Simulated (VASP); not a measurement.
# The (0 1 0) face of SnS in VASP, part 2 of 2

Wanted: how the (0 1 0) face of SnS relaxes, and what it costs to take an electron out. The start is a cell from a database of measured crystal structures.

VASP 6.6.1, plane waves and PAW; the level of theory is named at each step.

So far. Step 4 (Potential and states of the slab): The vacuum level lies 4.84 eV above the Fermi level at the upper face; the two faces differ by 0.05 eV, the step that the slab's dipole of -0.005 e·Å makes. Step 5 (The slab in a field, field -0.1): Energy at zero smearing: -36.09946 eV.

The database entry behind the starting cell lists a temperature of 905 K, so it need not match the best structure at ambient conditions.

### 6. The slab in a field, field 0.1

INCAR

```
SYSTEM = SnS
PREC = Normal
ENCUT = 300
EDIFF = 1E-06
NELM = 120
ISMEAR = 0
SIGMA = 0.05
LREAL = .FALSE.
ALGO = Fast
GGA = PS
NBANDS = 49
LORBIT = 11
LWAVE = .FALSE.
LCHARG = .FALSE.
KPAR = 2
IDIPOL = 3
LDIPOL = .TRUE.
DIPOL = 0.5 0.5 0.497
EFIELD = 0.1
LVHAR = .TRUE.
```

POSCAR

```
SnS
1.0
    4.1480000000      0.0000000000      0.0000000000
    0.0000000000      4.1770000000      0.0000000000
    0.0000000000      0.0000000000     24.2069600000
S Sn
4 4
Direct
    0.0000000000      0.2500000000      0.3098282500
    0.0000000000      0.7500000000      0.4530498700
    0.5000000000      0.2500000000      0.5463982708
    0.5000000000      0.7500000000      0.6798648563
    0.5000000000      0.7500000000      0.3245298000
    0.5000000000      0.2500000000      0.4383483100
    0.0000000000      0.7500000000      0.5589627296
    0.0000000000      0.2500000000      0.6676014966
```

KPOINTS

```
Automatic mesh
0
Gamma
7 7 1
0 0 0
```

The projector-augmented-wave data sets are S and Sn_d (PBE family, release 64).

Launch:

```bash
$ mpirun -np 2 vasp_std
```

The job ended after 44 s (2 MPI ranks of AMD EPYC 9R14 (Zen 4), shared host; peak memory 0.44 GiB; 87 s of CPU time).

Numbers from this step:

| Item | Value |
| --- | --- |
| electronic cycles | 24 |
| Fermi energy | 0.2681 eV |
| dipole moment | 0, 0, 0.1008 e·Å |
| gap on the k-mesh | 0.4624 eV |
| least direct gap on the k-mesh | 0.8463 eV |

Zero at the Fermi level. The planar average of the electrostatic potential by height:

| height (Å) | planar average of the electrostatic potential (eV) |
| --- | --- |
| 0.0 | 5.13 |
| 0.5 | 5.50 |
| 1.0 | 5.45 |
| 1.5 | 5.40 |
| 2.0 | 5.35 |
| 2.5 | 5.30 |
| 3.0 | 5.25 |
| 3.5 | 5.20 |
| 4.0 | 5.15 |
| 4.5 | 5.09 |
| 5.0 | 5.02 |
| 5.5 | 4.88 |
| 6.0 | 4.45 |
| 6.5 | 2.82 |
| 7.0 | -4.32 |
| 7.5 | -15.9 |
| 8.0 | -13.7 |
| 8.5 | -3.20 |
| 9.0 | 2.22 |
| 9.5 | 2.06 |
| 10.0 | -4.06 |
| 10.5 | -14.7 |
| 11.0 | -15.9 |
| 11.5 | -4.01 |
| 12.0 | 1.85 |
| 12.5 | -0.524 |
| 13.0 | -12.8 |
| 13.5 | -17.2 |
| 14.0 | -7.24 |
| 14.5 | 1.06 |
| 15.0 | 2.06 |
| 15.5 | -3.13 |
| 16.0 | -14.2 |
| 16.5 | -16.0 |
| 17.0 | -3.95 |
| 17.5 | 2.81 |
| 18.0 | 4.30 |
| 18.5 | 4.63 |
| 19.0 | 4.67 |
| 19.5 | 4.65 |
| 20.0 | 4.60 |
| 20.5 | 4.55 |
| 21.0 | 4.50 |
| 21.5 | 4.45 |
| 22.0 | 4.40 |
| 22.5 | 4.35 |
| 23.0 | 4.30 |
| 23.5 | 4.25 |
| 24.0 | 4.66 |

Force by atom:

| atom | x (eV/Å) | y (eV/Å) | z (eV/Å) | size |
| --- | --- | --- | --- | --- |
| S1 | 0.000 | 0.000 | 0.163 | 0.163 |
| S2 | 0.000 | 0.000 | -0.373 | 0.373 |
| S3 | 0.000 | 0.000 | 0.005 | 0.005 |
| S4 | 0.000 | 0.000 | 0.031 | 0.031 |
| Sn5 | 0.000 | 0.000 | 0.030 | 0.030 |
| Sn6 | 0.000 | 0.000 | 0.212 | 0.212 |
| Sn7 | 0.000 | 0.000 | -0.022 | 0.022 |
| Sn8 | 0.000 | 0.000 | -0.046 | 0.046 |

Energy at zero smearing: -36.09855 eV.

### 7. The slab in a field, field 0.2

Edit INCAR of step 6 so:

```diff
@@ -18,3 +18,3 @@
 DIPOL = 0.5 0.5 0.497
-EFIELD = 0.1
+EFIELD = 0.2
 LVHAR = .TRUE.
```

POSCAR is that of step 6.

KPOINTS is that of step 6.

Launch:

```bash
$ mpirun -np 2 vasp_std
```

The job ended after 48 s (2 MPI ranks; peak memory 0.44 GiB).

The planar average of the electrostatic potential oscillates, so the rows of the table below give means over windows of 2.91 Å about each position, cut where the curve ends. Its maxima inside the range that stand out by 2 % of the span (Å: eV): 0.3: 6.13, 9.2: 2.48, 12.1: 1.95, 14.9: 2.13, 18.7: 4.53. Its minima: 7.7: -17.0, 10.8: -17.5, 13.3: -17.8, 16.4: -17.4, 23.6: 3.62.

Zero at the Fermi level. The planar average of the electrostatic potential by height; means over each step:

| height (Å) | planar average of the electrostatic potential (eV) |
| --- | --- |
| 1.46 | 5.87 |
| 4.37 | 5.29 |
| 7.28 | -5.15 |
| 10.19 | -5.88 |
| 13.10 | -6.20 |
| 16.01 | -5.77 |
| 18.91 | 4.27 |
| 21.83 | 3.98 |

Energy at zero smearing: -36.11390 eV.

### 8. Comparing the runs

Times are for 2 MPI ranks of AMD EPYC 9R14 (Zen 4), shared host. The runs compared:

| no. | field | electronic cycles | VBM (eV) | CBM (eV) | gap on the k-mesh (eV) | least direct gap on the k-mesh (eV) | time | memory (GiB) |
| --- | --- | --- | --- | --- | --- | --- | --- | --- |
| 1 | -0.1 | 23 | 0.0558 | 0.5128 | 0.457 | 0.8351 | 43 s | 0.44 |
| 2 | 0.1 | 24 | 0.0478 | 0.5102 | 0.4624 | 0.8463 | 44 s | 0.44 |
| 3 | 0.2 | 26 | 0.0498 | 0.5064 | 0.4566 | 0.8438 | 48 s | 0.44 |

The planar average of the electrostatic potential (-0.1) oscillates, so the rows of the table below give means over windows of 1 Å about each position, cut where the curve ends. Its maxima inside the range that stand out by 2 % of the span (Å: eV): 9.2: 2.42, 12.1: 1.93, 14.9: 2.15, 23.6: 5.44. Its minima: 7.7: -17.1, 10.8: -17.5, 13.3: -17.8, 16.4: -17.4.

The runs together. Planar average of the electrostatic potential against height; means over each step:

| height (Å) | -0.1 (eV) | 0.1 (eV) | 0.2 (eV) |
| --- | --- | --- | --- |
| 0 | 4.34 | 5.42 | 5.94 |
| 1 | 4.32 | 5.45 | 5.99 |
| 2 | 4.42 | 5.35 | 5.79 |
| 3 | 4.52 | 5.25 | 5.59 |
| 4 | 4.62 | 5.15 | 5.39 |
| 5 | 4.67 | 5.01 | 5.16 |
| 6 | 4.09 | 4.26 | 4.32 |
| 7 | -5.31 | -5.23 | -5.21 |
| 8 | -12.3 | -12.2 | -12.2 |
| 9 | 1.21 | 1.27 | 1.27 |
| 10 | -4.90 | -4.86 | -4.87 |
| 11 | -13.5 | -13.5 | -13.5 |
| 12 | 0.534 | 0.566 | 0.555 |
| 13 | -11.3 | -11.3 | -11.3 |
| 14 | -7.69 | -7.67 | -7.69 |
| 15 | 1.03 | 1.03 | 1.01 |
| 16 | -12.5 | -12.5 | -12.5 |
| 17 | -5.05 | -5.06 | -5.10 |
| 18 | 4.22 | 4.11 | 4.04 |
| 19 | 4.93 | 4.66 | 4.50 |
| 20 | 5.07 | 4.60 | 4.34 |
| 21 | 5.17 | 4.50 | 4.15 |
| 22 | 5.27 | 4.40 | 3.95 |
| 23 | 5.37 | 4.30 | 3.75 |
| 24 | 5.27 | 4.41 | 3.96 |

### 9. Derived quantities

This step: slab, PBEsol; plane waves and PAW (VASP 6.6.1).

No new run; the numbers come from the runs before.

Numbers from this step:

| Item | Value |
| --- | --- |
| surface energy, as cut | 0.9228 J/m² |
| relaxation gain | 0.03449 J/m² |
| surface energy, relaxed | 0.8883 J/m² |
| polarisability per area of the slab or monolayer | 0.8757 Å |

VASP counts both for electrons: a positive EFIELD is a field along -c, and a positive dipole, in electrons times A, points along -c. Field, by row:

| EFIELD (eV/Å) | dipole along z (e Å) | energy change (eV) |
| --- | --- | --- |
| -0.1 | -0.11 | -0.005715 |
| 0 | -0.004563 | 0 |
| 0.1 | 0.1008 | -0.004812 |
| 0.2 | 0.2061 | -0.02015 |

The surface energy as cut is the slab's energy at the first step, less 8 times the bulk energy an atom (-4.7565 eV), over twice the area of 17.33 Å².

The polarisability is the slope of the dipole against the field, as a volume for each unit of area.

### 10. Slab, other settings

This step: PBEsol; plane waves and PAW (S, Sn_d) (VASP 6.6.1).

The run is repeated with some settings moved, to see what they change.

Edit INCAR of step 7 so:

```diff
@@ -3,3 +3,3 @@
 ENCUT = 300
-EDIFF = 1E-06
+EDIFF = 1E-05
 NELM = 120
@@ -18,3 +18,6 @@
 DIPOL = 0.5 0.5 0.497
-EFIELD = 0.2
 LVHAR = .TRUE.
+LVACPOTAV = .TRUE.
+MAXMIX = 10
+ISYM = 0
+KSPACING = 0.5
```

POSCAR

```
SnS
1.0
    4.1480000000      0.0000000000      0.0000000000
    0.0000000000      4.1770000000      0.0000000000
    0.0000000000      0.0000000000     24.2069600000
S Sn
4 4
Selective dynamics
Direct
    0.0000000000      0.2500000000      0.3098282500  F F F
    0.0000000000      0.7500000000      0.4530498700  F F F
    0.5000000000      0.2500000000      0.5463982708  T T T
    0.5000000000      0.7500000000      0.6798648563  T T T
    0.5000000000      0.7500000000      0.3245298000  F F F
    0.5000000000      0.2500000000      0.4383483100  F F F
    0.0000000000      0.7500000000      0.5589627296  T T T
    0.0000000000      0.2500000000      0.6676014966  T T T
```

KPOINTS is that of step 7.

Launch:

```bash
$ mpirun -np 2 vasp_std
```

It took 59 s on 2 MPI ranks; peak memory 0.52 GiB; 1.9 min of CPU time.

Settings moved on purpose: MAXMIX = 10 and ISYM = 0. The run ended without an error; the comparison shows what it cost.

Against the run that it repeats, EDIFF and NBANDS also differ.

The two runs compared:

| quantity | this run | the run it repeats | difference |
| --- | --- | --- | --- |
| energy at zero smearing (eV) | -36.094 | -36.094 | 3.2e-5 |
| free energy (TOTEN) (eV) | -36.094 | -36.094 | 3.2e-5 |
| Fermi energy (eV) | 0.2997 | 0.2787 | 0.0210 |
| electronic cycles | 21 | 24 | -3 |

The energy stays within 0.1 meV an atom.

### 11. What came out

```yaml
surface_energy_relaxed: 0.888 J/m²
surface_energy_as_cut: 0.923 J/m²
work_function_of_the_slab: 4.84 eV
polarisability_per_area_of_the_slab_or_monolayer: 0.876 Å
```

What this shows: The work function is 4.84 eV at the upper face and 4.89 eV at the lower, which was held as cut. The surface costs 0.89 J/m²; for a metal this figure can move by about 0.1 J/m² with the k mesh. Relaxing the upper layers lowers the surface energy from 0.92 to 0.89 J/m². The value as cut is the mean over both faces, and the gain of the relaxation is booked to the faces that were free. The atom that ends on top (S) moved inwards by 0.25 Å. The cell in the plane was kept as given and was not relaxed here.

[Lines on the potential files, build, host, timing and source positions are cut from VASP's logs without a mark.]

[Logs are printed without paths, hosts, clocks, repeated set-up lines and the standing remarks that a program may print on its own settings, such as how far it seeks lower states.]

[Hosts, paths, dates, database ids (printed as entryN), source tags and the programs' standing remarks are cut or masked in the printed files.]

[In band tables of VASP the shares of atoms and orbitals are scaled to a sum of 1 inside the atoms' spheres.]

[Runs that stopped without an error message from VASP are left out.]
